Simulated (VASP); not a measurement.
# PW (Pnma) in VASP: notebook, part 2 of 2

VASP 6.6.1. Earlier steps stand in the parts before.

## (3) Single point, PBEsol

Input file INCAR:

```
PREC = Accurate ; ENCUT = 520
EDIFF = 1E-7 ; ISMEAR = 0
SIGMA = 0.1 ; LREAL = F
LASPH = T ; NELM = 100
ALGO = Normal ; ISIF = 2
LWAVE = F ; LCHARG = F
GGA = PS ; NBANDS = 48
```

Input file KPOINTS:

```
Automatic mesh
0
Gamma
  6 12 6
```

Input file POSCAR:

```
PW
1.0
    5.6901624411      0.0000000000      0.0000000000
    0.0000000000      3.2256130310      0.0000000000
    0.0000000000      0.0000000000      6.2233685202
P W
4 4
Direct
    0.8178626251      0.7500000000      0.5649648923
    0.1821373749      0.2500000000      0.4350351077
    0.6821373749      0.2500000000      0.0649648923
    0.3178626251      0.7500000000      0.9350351077
   -0.0133186350      0.7500000000      0.1880964440
    0.0133186350      0.2500000000      0.8119035560
    0.5133186350      0.2500000000      0.6880964440
    0.4866813650      0.7500000000      0.3119035560
```

Potentials or basis: VASP PAW PBE potentials, release 64 (P, W_sv).

Started as:

```bash
cat potpaw_PBE.64/P/POTCAR potpaw_PBE.64/W_sv/POTCAR > POTCAR
mpirun -np 1 vasp_std > vasp.out
```

OUTCAR:

```text
PREC = Accurate
   ENCUT = 520
   EDIFF = 1E-7
   ISMEAR = 0
   LREAL = F
   LASPH = T
   NELM = 100
   ISIF = 2
   GGA = PS

 ion  position               nearest neighbor table
   1  0.818  0.750  0.565-   8 2.46   7 2.49   7 2.49   6 2.49   6 2.49   5 2.53   2 2.75   2 2.75

   2  0.182  0.250  0.435-   7 2.46   8 2.49   8 2.49   5 2.49   5 2.49   6 2.53   1 2.75   1 2.75

   3  0.682  0.250  0.065-   6 2.46   5 2.49   5 2.49   8 2.49   8 2.49   7 2.53   4 2.75   4 2.75

   4  0.318  0.750  0.935-   5 2.46   6 2.49   6 2.49   7 2.49   7 2.49   8 2.53   3 2.75   3 2.75

   5  0.987  0.750  0.188-   4 2.46   3 2.49   3 2.49   2 2.49   2 2.49   1 2.53   6 2.85   6 2.85
                             8 2.95   8 2.95
   6  0.013  0.250  0.812-   3 2.46   4 2.49   4 2.49   1 2.49   1 2.49   2 2.53   5 2.85   5 2.85
                             7 2.95   7 2.95
   7  0.513  0.250  0.688-   2 2.46   1 2.49   1 2.49   4 2.49   4 2.49   3 2.53   8 2.85   8 2.85
                             6 2.95   6 2.95
   8  0.487  0.750  0.312-   1 2.46   2 2.49   2 2.49   3 2.49   3 2.49   4 2.53   7 2.85   7 2.85
                             5 2.95   5 2.95

  LATTYP: Found a simple orthorhombic cell.
 ALAT       =     3.2256130310
 B/A-ratio  =     1.7640561302
 C/A-ratio  =     1.9293599264

  Lattice vectors:

 A1 = (   0.0000000000,  -3.2256130310,   0.0000000000)
 A2 = (   5.6901624411,   0.0000000000,   0.0000000000)
 A3 = (   0.0000000000,   0.0000000000,   6.2233685202)

Analysis of symmetry for initial positions (statically):
=====================================================================
 Subroutine PRICEL returns:
 Original cell was already a primitive cell.

 Routine SETGRP: Setting up the symmetry group for a
 simple orthorhombic supercell.

 Subroutine GETGRP returns: Found  8 space group operations
 (whereof  2 operations were pure point group operations)
 out of a pool of  8 trial point group operations.

The static configuration has the point symmetry S_2 .
 The point group associated with its full space group is D_2h.

[... 150 lines left out ...]
   GGA     = PS    functional components
   LHFCALC =     F    Hartree Fock is set to
   AEXX    =    0.0000 exact exchange contribution
   IVDW    =     0    specifies the selected vdW correction
   LEPSILON=     F    determine dielectric tensor
   LRPA    =     F    only Hartree local field effects (RPA)
 non-spin polarized calculation
 Gauss-broadening in eV      SIGMA  =   0.10
  energy-cutoff  :      520.00
  volume of cell :      114.23
 maximum number of plane-waves:      3112
   NGX = 21   NGY = 11   NGZ = 23

 number of electron      76.0000004 magnetization

 Free energy of the ion-electron system (eV)
  ---------------------------------------------------
  ext. energy  EPLUGINS =         0.00000000
  ---------------------------------------------------
  free energy    TOTEN  =       -81.95729616 eV

  energy without entropy =      -81.94136109  energy(sigma->0) =      -81.94932863

 E-fermi :  11.5117     XC(G=0): -12.9180

 val. band max:       11.4995042514   @ k =   0.0000   0.2500   0.1667
 cond. band min:      11.5164401013   @ k =   0.5000   0.3333   0.0000
 fundamental gap:      0.0169358500
 Fermi energy:        11.5117322789

 k-point     1 :       0.0000    0.0000    0.0000
  band No.  band energies     occupation
      1     -62.7256      2.00000
      2     -62.7012      2.00000
      3     -62.6882      2.00000
      4     -62.6638      2.00000
      5     -27.3163      2.00000
      6     -27.2505      2.00000
[... 1213 lines left out ...]
     47      14.9954      0.00000
     48      14.9954      0.00000

 [... further k-points ...]

------------------------ aborting loop because EDIFF is reached ----------------------------------------

  FORCE on cell =-STRESS in cart. coord.  units (eV):
  Direction    XX          YY          ZZ          XY          YZ          ZX
  --------------------------------------------------------------------------------------
  -------------------------------------------------------------------------------------
  Total        0.3255340      0.2735444      0.2629267      0.0000000      0.0000000      0.0000000
  in kB        4.5660907      3.8368604      3.6879313      0.0000000      0.0000000      0.0000000
  external PRESSURE =       4.0302941 kB  Pullay stress =       0.0000000 kB

 VOLUME and BASIS-vectors are now :
 -----------------------------------------------------------------------------
  energy-cutoff  :      520.00
  volume of cell :      114.23
      direct lattice vectors                 reciprocal lattice vectors
     5.690162441  0.000000000  0.000000000     0.175741907  0.000000000  0.000000000
     0.000000000  3.225613031  0.000000000     0.000000000  0.310018589  0.000000000
     0.000000000  0.000000000  6.223368520     0.000000000  0.000000000  0.160684683

 POSITION                                       TOTAL-FORCE (eV/Angst)
 -----------------------------------------------------------------------------------
      4.65377      2.41921      3.51598         0.009119      0.000000     -0.000279
      1.03639      0.80640      2.70738        -0.009119      0.000000      0.000279
      3.88147      0.80640      0.40430        -0.009119      0.000000     -0.000279
      1.80869      2.41921      5.81907         0.009119      0.000000      0.000279
      5.61438      2.41921      1.17059        -0.002162     -0.000000      0.005782
      0.07579      0.80640      5.05278         0.002162     -0.000000     -0.005782
      2.92087      0.80640      4.28228         0.002162      0.000000      0.005782
      2.76930      2.41921      1.94109        -0.002162      0.000000     -0.005782
 -----------------------------------------------------------------------------------
    total drift:                               -0.000000     -0.000000      0.000000

  FREE ENERGIE OF THE ION-ELECTRON SYSTEM (eV)
  ---------------------------------------------------
  free  energy   TOTEN  =       -81.9572961624 eV

  energy  without entropy=      -81.9413610898  energy(sigma->0) =      -81.94932863
```

Wall time 3.2 min (1 thread of Intel Xeon 6975P-C (Granite Rapids), shared host); peak memory 0.53 GiB.

What came out:

```yaml
Free_energy: -81.9573 eV
Pressure: 0.4 GPa
Largest_force: 0.009 eV/Å
Band_gap_on_the_k_mesh: zero (band 38 reaches 12.49 eV, above the bottom of band 39 at 10.98 eV)
```

Forces in eV/Å, atoms in the order of the input:
```
P    0.009  0.000  0.000
P   -0.009  0.000  0.000
P   -0.009  0.000  0.000
P    0.009  0.000  0.000
W   -0.002  0.000  0.006
W    0.002  0.000 -0.006
W    0.002  0.000  0.006
W   -0.002  0.000 -0.006
```

Stress tensor (GPa, compression positive):
```
0.46 0.00 0.00
0.00 0.38 0.00
0.00 0.00 0.37
```

Levels at points of the mesh, in eV from the Fermi level:
```tsv
k point	band 36	band 37	band 38	band 39	band 40	band 41
(0.00, 0.00, 0.00)	-0.98	-0.93	-0.72	-0.53	0.53	0.87
(0.50, 0.00, 0.00)	-1.34	-0.53	-0.53	0.54	0.54	1.36
(0.00, 0.50, 0.00)	-2.56	-0.36	-0.36	-0.05	-0.05	2.14
(0.50, 0.50, 0.00)	-2.59	0.98	0.98	0.98	0.98	2.40
(0.00, 0.00, 0.50)	-1.81	-1.43	-1.43	0.09	0.09	0.99
(0.50, 0.00, 0.50)	-1.58	-0.82	-0.82	0.41	0.41	0.76
(0.00, 0.50, 0.50)	-1.86	-0.50	-0.50	0.55	0.55	2.27
(0.50, 0.50, 0.50)	-2.15	0.37	0.37	0.37	0.37	2.22
```

Caveat: the PAW data sets were made with another functional, which shifts forces and pressure a little; spin-orbit coupling is left out, which moves the levels of the heavy elements.
